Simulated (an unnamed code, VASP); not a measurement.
## RbMgF3: VASP beside the unnamed code

Aim: how closely do two programs agree when they are given the same cell, functional and k mesh?

Method: plane waves, with VASP 6.6.1 beside it; single point at LDA, in the unnamed code.

**1. The structure**

It takes space group Pm-3m (No. 221, cubic). The conventional cell has a = 4.057 Å, b = 4.057 Å, c = 4.057 Å, α = 90.00°, β = 90.00°, γ = 90.00°. Nearest to Rb lie 12 F at 2.87 Å. Nearest to Mg lie 6 F at 2.03 Å. F has 2 Mg at 2.03 Å and 4 Rb at 2.87 Å nearest. Farther neighbours and most contacts between anions are not listed.

Coordinates:

```cif
data_structure
_symmetry_space_group_name_H-M 'Pm-3m'
_symmetry_Int_Tables_number 221
_cell_length_a 4.0569
_cell_length_b 4.0569
_cell_length_c 4.0569
_cell_angle_alpha 90.000
_cell_angle_beta 90.000
_cell_angle_gamma 90.000
_cell_volume 66.77
loop_
_atom_site_label
_atom_site_type_symbol
_atom_site_symmetry_multiplicity
_atom_site_Wyckoff_symbol
_atom_site_fract_x
_atom_site_fract_y
_atom_site_fract_z
_atom_site_occupancy
Rb1 Rb 1 a 0.00000 0.00000 0.00000 1
Mg1 Mg 1 b 0.50000 0.50000 0.50000 1
F1 F 3 c 0.50000 0.50000 0.00000 1
```

**2. VASP: single point, LDA**

With cell and atoms fixed, the geometry can't cause a difference; cores, projectors, grids and the points listed under the comparison can.

Lines of VASP's logs that name or quote its potential files are left out.

The input, INCAR:

```
SYSTEM = RbMgF3
PREC = Accurate
ENCUT = 520
EDIFF = 1E-07
NELM = 100
ISMEAR = 0
SIGMA = 0.01
LREAL = .FALSE.
ALGO = Normal
GGA = CA
NBANDS = 22
LORBIT = 11
LWAVE = .FALSE.
LCHARG = .FALSE.
KPAR = 2
```

The input, POSCAR:

```
RbMgF3
1.0
    4.0569340000      0.0000000000      0.0000000000
    0.0000000000      4.0569340000      0.0000000000
    0.0000000000      0.0000000000      4.0569340000
Rb Mg F
1 1 3
Direct
    0.0000000000      0.0000000000      0.0000000000
    0.5000000000      0.5000000000      0.5000000000
    0.5000000000      0.5000000000      0.0000000000
    0.5000000000      0.0000000000      0.5000000000
    0.0000000000      0.5000000000      0.5000000000
```

The input, KPOINTS:

```
Automatic mesh
0
Gamma
5 5 5
0 0 0
```

The projector-augmented-wave data sets are Rb_sv, Mg and F (PBE family, release 64).

On the command line:

```bash
mpirun -np 2 vasp_std
```

Numbers of over 12 decimals in the logs are rounded to 6 here.

Log:

```text
[banner, memory and clock lines left out]
running    2 mpi-ranks, on    1 nodes
 distrk:  each k-point on    1 cores,    2 groups
 distr:  one band on    1 cores,    1 groups

 POSCAR found type information on POSCAR RbMgF
 POSCAR found :  3 types and       5 ions
|                                                                             |
|               ----> ADVICE to this user running VASP <----                  |
|                                                                             |
|     You enforced a specific xc type in the INCAR file but a different       |
|     [... a line on the potential file left out ...]
|     I HOPE YOU KNOW WHAT YOU ARE DOING!                                     |
|                                                                             |

 LDA part: xc-table for (Slater(with rela. corr.)+CA(PZ))
 , standard interpolation
 POSCAR, INCAR and KPOINTS ok, starting setup
 FFT: planning ... GRIDC
 FFT: planning ... GRID_SOFT
 FFT: planning ... GRID
 WAVECAR not read
 entering main loop
       N       E                     dE             d eps       ncg     rms          rms(c)
DAV:   1     0.183821884237E+03    0.18382E+03   -0.17822E+04   440   0.140E+03
DAV:   2    -0.189854493754E+02   -0.20281E+03   -0.19631E+03   570   0.307E+02
DAV:   3    -0.285291544481E+02   -0.95437E+01   -0.95099E+01   564   0.645E+01
DAV:   4    -0.287304222409E+02   -0.20127E+00   -0.20114E+00   624   0.834E+00
DAV:   5    -0.287357475879E+02   -0.53253E-02   -0.53253E-02   590   0.841E-01    0.805E+00
DAV:   6    -0.269007822566E+02    0.18350E+01   -0.62061E+00   500   0.220E+01    0.443E+00
DAV:   7    -0.268650608080E+02    0.35721E-01   -0.44201E-01   580   0.414E+00    0.233E+00
DAV:   8    -0.268291791797E+02    0.35882E-01   -0.63551E-02   512   0.235E+00    0.519E-01
DAV:   9    -0.268254965747E+02    0.36826E-02   -0.97477E-03   536   0.743E-01    0.134E-01
DAV:  10    -0.268255979046E+02   -0.10133E-03   -0.82020E-04   556   0.197E-01    0.339E-02
DAV:  11    -0.268255900604E+02    0.78441E-05   -0.24820E-05   548   0.392E-02    0.179E-02
DAV:  12    -0.268255900927E+02   -0.32272E-07   -0.43535E-06   536   0.144E-02    0.306E-03
DAV:  13    -0.268255899335E+02    0.15925E-06   -0.73337E-07   542   0.581E-03    0.100E-03
DAV:  14    -0.268255899217E+02    0.11721E-07   -0.37037E-08   286   0.136E-03
   1 F= -.26825590E+02 E0= -.26825590E+02  d E =-.186325E-25
```

OUTCAR, selected parts (step 2):

```text
ion  position               nearest neighbor table
   1  0.000  0.000  0.000-   3 2.87   4 2.87   5 2.87   4 2.87   5 2.87   3 2.87   5 2.87   5 2.87
                             3 2.87   4 2.87   4 2.87   3 2.87   2 3.51   2 3.51   2 3.51   2 3.51
   2  0.500  0.500  0.500-   3 2.03   4 2.03   5 2.03   3 2.03   4 2.03   5 2.03   1 3.51   1 3.51
                             1 3.51   1 3.51   1 3.51   1 3.51   1 3.51   1 3.51
   3  0.500  0.500  0.000-   2 2.03   2 2.03   1 2.87   1 2.87   1 2.87   1 2.87
   4  0.500  0.000  0.500-   2 2.03   2 2.03   1 2.87   1 2.87   1 2.87   1 2.87
   5  0.000  0.500  0.500-   2 2.03   2 2.03   1 2.87   1 2.87   1 2.87   1 2.87

  LATTYP: Found a simple cubic cell.
 ALAT       =     4.0569340000

 Subroutine GETGRP returns: Found 48 space group operations
 (whereof 48 operations were pure point group operations)

The static configuration has the point symmetry O_h .

 Found     10 irreducible k-points:

   k-points           NKPTS =     10   k-points in BZ     NKDIM =     10   number of bands    NBANDS=     22

   dimension x,y,z NGX =    30 NGY =   30 NGZ =   30
   dimension x,y,z NGXF=    60 NGYF=   60 NGZF=   60

   ENCUT  =  520.0 eV  38.22 Ry    6.18 a.u.   7.54  7.54  7.54*2*pi/ulx,y,z

   NELECT =      32.0000    total number of electrons

 k-points in reciprocal lattice and weights: Automatic mesh
   0.00000000  0.00000000  0.00000000       0.008
   0.20000000  0.00000000  0.00000000       0.048
   0.40000000  0.00000000  0.00000000       0.048
   0.20000000  0.20000000  0.00000000       0.096
   0.40000000  0.20000000  0.00000000       0.192
   0.40000000  0.40000000  0.00000000       0.096
   0.20000000  0.20000000  0.20000000       0.064
   0.40000000  0.20000000  0.20000000       0.192
   0.40000000  0.40000000  0.20000000       0.192
   0.40000000  0.40000000  0.40000000       0.064

 average (electrostatic) potential at core
       1 -35.6685       2 -37.9141       3 -77.2362       4 -77.2362       5 -77.2362

 E-fermi :  -1.9126

 k-point     1 :       0.0000    0.0000    0.0000
  band No.  band energies     occupation
    ...
     12      -2.5281      2.00000
     13      -2.5281      2.00000
     14      -2.0885      2.00000
     15      -2.0885      2.00000
     16      -2.0885      2.00000
     17       5.0896      0.00000
     18       7.6046      0.00000
     19       7.6046      0.00000
     20      10.3131      0.00000
     21      10.3131      0.00000
    ...

 k-point     2 :       0.2000    0.0000    0.0000
  band No.  band energies     occupation
    ...
     12      -2.5939      2.00000
     13      -2.5939      2.00000
     14      -2.4772      2.00000
     15      -2.1822      2.00000
     16      -2.1822      2.00000
     17       5.8089      0.00000
     18       7.9892      0.00000
     19       8.1643      0.00000
     20      10.5221      0.00000
     21      10.5221      0.00000
    ...

 k-point     3 :       0.4000    0.0000    0.0000
  band No.  band energies     occupation
    ...
     12      -2.7712      2.00000
     13      -2.6144      2.00000
     14      -2.6144      2.00000
     15      -2.3893      2.00000
     16      -2.3893      2.00000
     17       7.3375      0.00000
     18       8.6475      0.00000
     19       8.6739      0.00000
     20      10.8438      0.00000
     21      10.8438      0.00000
    ...

  Total       -1.8453741     -1.8453741     -1.8453741     -0.0000000      0.0000000     -0.0000000
  in kB      -44.2793428    -44.2793428    -44.2793428     -0.0000000      0.0000000     -0.0000000
  external PRESSURE =     -44.2793428 kB  Pullay stress =       0.0000000 kB

  energy-cutoff  :      520.00
  volume of cell :       66.77
      direct lattice vectors                 reciprocal lattice vectors
     4.056934000  0.000000000  0.000000000     0.246491562  0.000000000  0.000000000
     0.000000000  4.056934000  0.000000000     0.000000000  0.246491562  0.000000000
     0.000000000  0.000000000  4.056934000     0.000000000  0.000000000  0.246491562

 POSITION                                       TOTAL-FORCE (eV/Angst)
 -----------------------------------------------------------------------------------
      0.00000      0.00000      0.00000         0.000000      0.000000      0.000000
      2.02847      2.02847      2.02847         0.000000      0.000000      0.000000
      2.02847      2.02847      0.00000         0.000000      0.000000      0.000000
      2.02847      0.00000      2.02847         0.000000      0.000000      0.000000
      0.00000      2.02847      2.02847         0.000000      0.000000      0.000000
 -----------------------------------------------------------------------------------
    total drift:                                0.000000      0.000000     -0.000000

  FREE ENERGIE OF THE ION-ELECTRON SYSTEM (eV)
  ---------------------------------------------------
  free  energy   TOTEN  =       -26.8255899217 eV

  energy  without entropy=      -26.8255899217  energy(sigma->0) =      -26.82558992

 total charge
# of ion       s       p       d       tot
------------------------------------------
    1        1.936   5.370   0.033   7.338
    2        0.122   0.150   0.072   0.344
    3        1.721   4.371   0.000   6.092
    4        1.721   4.371   0.000   6.092
    5        1.721   4.371   0.000   6.092
--------------------------------------------------
tot          7.220  18.633   0.105  25.958

[... 3 further parts left out ...]
```

The PAW data sets were made with PBE, though LDA sets exist; this is a small mismatch.

**3. The unnamed code: single point, LDA**

The unnamed code runs on its default PAW (the set named soft_2) files.

The same cell, functional (in two slightly different forms), mesh and smearing now go to the unnamed code, which takes its cutoff from its data sets.

The input, input.yaml:

```yaml
crystal:
  lattice:
    - [4.056934, 0.0, 0.0]
    - [0.0, 4.056934, 0.0]
    - [0.0, 0.0, 4.056934]
  atoms:
    - { symbol: Rb, position: [0.0, 0.0, 0.0] }
    - { symbol: Mg, position: [0.5, 0.5, 0.5] }
    - { symbol: F, position: [0.5, 0.5, 0.0] }
    - { symbol: F, position: [0.5, 0.0, 0.5] }
    - { symbol: F, position: [0.0, 0.5, 0.5] }
hamiltonian:
  xc: lda
  pseudopotentials: { kind: paw }
kpoints:
  mp_grid: { grid: [5, 5, 5] }
scf:
  occupations: { method: gaussian, width: 0.01 }
  n_extra_bands: 5
output:
  forces: true
  stress: true
  eigenvalues: true
  write_density: true
  write_potential: true
  elf: true
  volumetric_format: npy
```

On the command line:

```bash
dft run input.yaml --threads 2 --pin off --max-ram 4608MiB --backend cpu --events-out ev --progress --plain --runs-dir out
```

Log:

```text
scf.n_extra_bands = 5 over 20 filled bands (N_el = 40.0): the run solves 25 bands
Engine: dft, aarch64-unknown-linux-gnu
Pseudopotentials: kind: paw
Pseudopotential: Rb, paw, valence charge 9, recommended cutoff 420 eV (normal), Rb.paw
Pseudopotential: Mg, paw, valence charge 10, recommended cutoff 420 eV (normal), Mg.paw
Pseudopotential: F, paw, valence charge 7, recommended cutoff 420 eV (normal), F.paw
Functional definition: SPW92
  exchange = slater_x
  correlation = pw_c
Crystal: 5 atoms, lattice volume = 66.772 Å³
Basis set: ecut = 420 eV, 1309 PW (Γ)
Bands: 25, of which v1, the nominal top of the filled ones, is band 20 counted from 1 (19 counted from 0)
Symmetry: 48 space group operations
Space group: Pm-3m (ITA 221), of the structure as read, at distance tolerance 4.1e-5 Å
k-points: 10 of 125
Non-local potential: Rb, projectors of the file, l = 0: 3, l = 1: 2, l = 2: 2
Non-local potential: Mg, projectors of the file, l = 0: 3, l = 1: 2, l = 2: 1
Non-local potential: F, projectors of the file, l = 0: 2, l = 1: 2, l = 2: 1
PAW form: soft (Blöchl's): semilocal exchange-correlation on the pseudo side does not see the compensation charge
PAW frozen core: Rb, regenerated for the run's functional, and the local potential with it (the file was generated under x = pbe(κ = 0.804, μ = 0.219515), c = pbe(β = 0.066725))
PAW frozen core: Mg, regenerated for the run's functional, and the local potential with it (the file was generated under x = pbe(κ = 0.804, μ = 0.219515), c = pbe(β = 0.066725))
PAW frozen core: F, regenerated for the run's functional, and the local potential with it (the file was generated under x = pbe(κ = 0.804, μ = 0.219515), c = pbe(β = 0.066725))
PAW one-centre angular grid: Rb, 110 points (default); XC on 64 Gauss nodes
PAW one-centre angular grid: Mg, 110 points (default); XC on 64 Gauss nodes
PAW one-centre angular grid: F, 110 points (default); XC on 64 Gauss nodes
Initial density: superposition of atomic densities (neutral atoms: chi_scale 0, normalization atom), corrected by the library's trained network
Initial wavefunctions: pseudopotential atomic-orbital guess
Functional: x = slater, c = lda
SCF iter   1: F=—  HF=-7462.025048 eV  |F-HF|=—  |Δ(HF+E_count)|=         —  Δρ=1.95e-2  dr2=1.75e-1  ethr=1.77e-3  ⟨swp⟩=6.6  Hψ=1277  notcnv=0
preconditioner: auto → Resta (q_TF=auto, 2.505 Å⁻¹)  ε∞=3.0  [insulator: Δε(μ)=6.811 eV  Ē_g=17.963 eV  σ=0.010 eV  W_gap=1.00  n_scr=18 (ndim 8)  ℏωp=25.7 eV  f_vac=0.021  D(μ)=0.00/eV (n_scr^D=0)  ε∞_Penn≈3.0]
SCF iter   2: F=—  HF=-7461.970762 eV  |F-HF|=—  |Δ(HF+E_count)|=   5.43e-2  Δρ=5.11e-3  dr2=5.04e-3  ethr=4.39e-4  ⟨swp⟩=2.1  Hψ=495  notcnv=0  defer=9
SCF iter   3: F=—  HF=-7461.968985 eV  |F-HF|=—  |Δ(HF+E_count)|=   1.78e-3  Δρ=2.06e-3  dr2=1.54e-3  ethr=1.26e-5  ⟨swp⟩=2.1  Hψ=454  notcnv=0  defer=10
SCF iter   4: F=—  HF=-7461.968646 eV  |F-HF|=—  |Δ(HF+E_count)|=   3.39e-4  Δρ=8.28e-4  dr2=2.23e-4  ethr=3.86e-6  ⟨swp⟩=1.0  Hψ=240  notcnv=0  defer=10
SCF iter   5: F=—  HF=-7461.968570 eV  |F-HF|=—  |Δ(HF+E_count)|=   7.58e-5  Δρ=1.55e-4  dr2=8.15e-6  ethr=5.58e-7  ⟨swp⟩=2.0  Hψ=280  notcnv=0  defer=10
SCF iter   6: F=—  HF=-7461.968575 eV  |F-HF|=—  |Δ(HF+E_count)|=   4.92e-6  Δρ=1.22e-5  dr2=6.56e-8  ethr=2.50e-10  ⟨swp⟩=12.8  Hψ=2110  notcnv=0
SCF iter   7: F=-7461.968575 eV  HF=-7461.968575 eV  |F-HF|=5.28e-10  |Δ(HF+E_count)|=   2.09e-9  Δρ=1.67e-6  dr2=2.23e-9  ethr=1.64e-10  ⟨swp⟩=6.4  Hψ=1500  notcnv=0
SCF 1 converged in 7 iterations: F = -7461.968575 eV  dr2 = 2.23e-9
  greatest PAW one-centre occupation: 1.000 electrons in one spin orbital (limit 2), on the Mg atom at site 1 (counted from 0), in its partial waves of l = 0
SCF converged after 7 iterations
Free energy (F): -7461.968575 eV
Harris-Foulkes:  -7461.968575 eV  (|F-HF|=5.28e-10)
Internal energy: -7461.968575 eV  (E = F + TS)
E sigma→0 (E₀):  -7461.968575 eV
Fermi energy:    6.323999 eV
--- Per-component energies (eV) ---
  E_band       = -468.353335
  E_kinetic    = 889.626283
  E_local      = -3744.726037  (includes V_loc(G=0)·N_el)
  E_nonlocal   = 500.402408
  E_hartree    = 1318.396713
  E_xc         = -394.814451
  E_vxc        = -480.625191  (∫ρ·V_xc dr)
  E_paw        = -3357.637554  (= ΣΔE_a)
  E_vpaw       = -269.832867  (= ΣTr[D̂ρ^β])
  E_aug_tail   = 0.006205  (compensation charges beyond the density's cutoff)
  E_ewald      = -2673.983636
  E_core_change = 0.761494  (= ΣΔE_core)
  E_smearing   = -0.000000  (= −TS)
  E_closure    = 0.000000  (closes the sum)
  Σ components = -7461.968575   (vs F -7461.968575, Δ=0.00e0)
--- Forces (eV/Å), atoms counted from 1 ---
  atom   1  Rb    -0.00000000     0.00000000     0.00000000
  atom   2  Mg     0.00000000    -0.00000000     0.00000000
  atom   3  F      0.00000000     0.00000000    -0.00000000
  atom   4  F      0.00000000    -0.00000000     0.00000000
  atom   5  F      0.00000000    -0.00000000     0.00000000
  max |Σ_I F_I| component: 1.58e-28 eV/Å
--- Stress (GPa, compression-positive) ---
       -4.256940      -0.000000       0.000000
        0.000000      -4.256940       0.000000
        0.000000       0.000000      -4.256940
  P = ⅓ Tr σ = -4.2569 GPa (-42.569 kbar)
--- Band table (eV; the first three rows and the last of 10) ---
  k-point 0: bands = [... 16 lower, 2.2402, 2.6813, 2.6813, 2.6813, 9.8639, 12.4081, 12.4081, 15.1176, ... 1 higher]
  k-point 1: bands = [... 16 lower, 2.1755, 2.2941, 2.5881, 2.5881, 10.5821, 12.7906, 12.9632, 15.3228, ... 1 higher]
  k-point 2: bands = [... 16 lower, 2.1561, 2.1561, 2.3825, 2.3825, 12.1111, 13.4275, 13.4726, 15.6378, ... 1 higher]
  k-point 9: bands = [... 16 lower, 1.8306, 2.7318, 2.7318, 2.7841, 12.9016, 13.1599, 13.1599, 16.5130, ... 1 higher]
```

It took 1.7 s on 2 threads of Arm Neoverse V1, shared host; peak memory 0.29 GiB.

The run ends at a pressure of -4.26 GPa.

**4. Side by side**

Known differences besides the PAW data sets themselves: the two LDA forms differ slightly; the data sets hold 40 valence electrons in the unnamed code (default PAW (the set named soft_2) files) and 32 in VASP; the cutoff is 420 eV in the unnamed code and 520 eV in VASP; the unnamed code makes its cores anew for this functional, VASP keeps those of its PBE data sets. Total energies have different zeros and are not compared.

The two programs side by side:

```csv
quantity,unnamed code,VASP,difference
pressure (GPa),-4.26,-4.43,+0.17
gap on the k mesh (eV),7.080,7.074,+0.006
```

The unnamed code's pressure holds a Pulay correction of 0.73 GPa; VASP's holds none.

**5. Results**

| Quantity | Value |
| --- | --- |
| difference in gap on the k mesh (single point, LDA) | 0.0060 eV |

What this shows: The difference in gap on the k mesh is 0.0060 eV (single point, LDA), within the 0.08 eV picked in this series as the mark of a large difference. Differences of this kind measure data sets and numerical settings, not the functional's error against experiment.

[Lines on the potential files, build, host, timing and source positions are cut from VASP's logs without a mark.]

[Logs are printed without paths, hosts, clocks, repeated set-up lines and the standing remarks that a program may print on its own settings, such as how far it seeks lower states.]

[Hosts, paths, dates, database ids (printed as entryN), source tags and the programs' standing remarks are cut or masked in the printed files.]
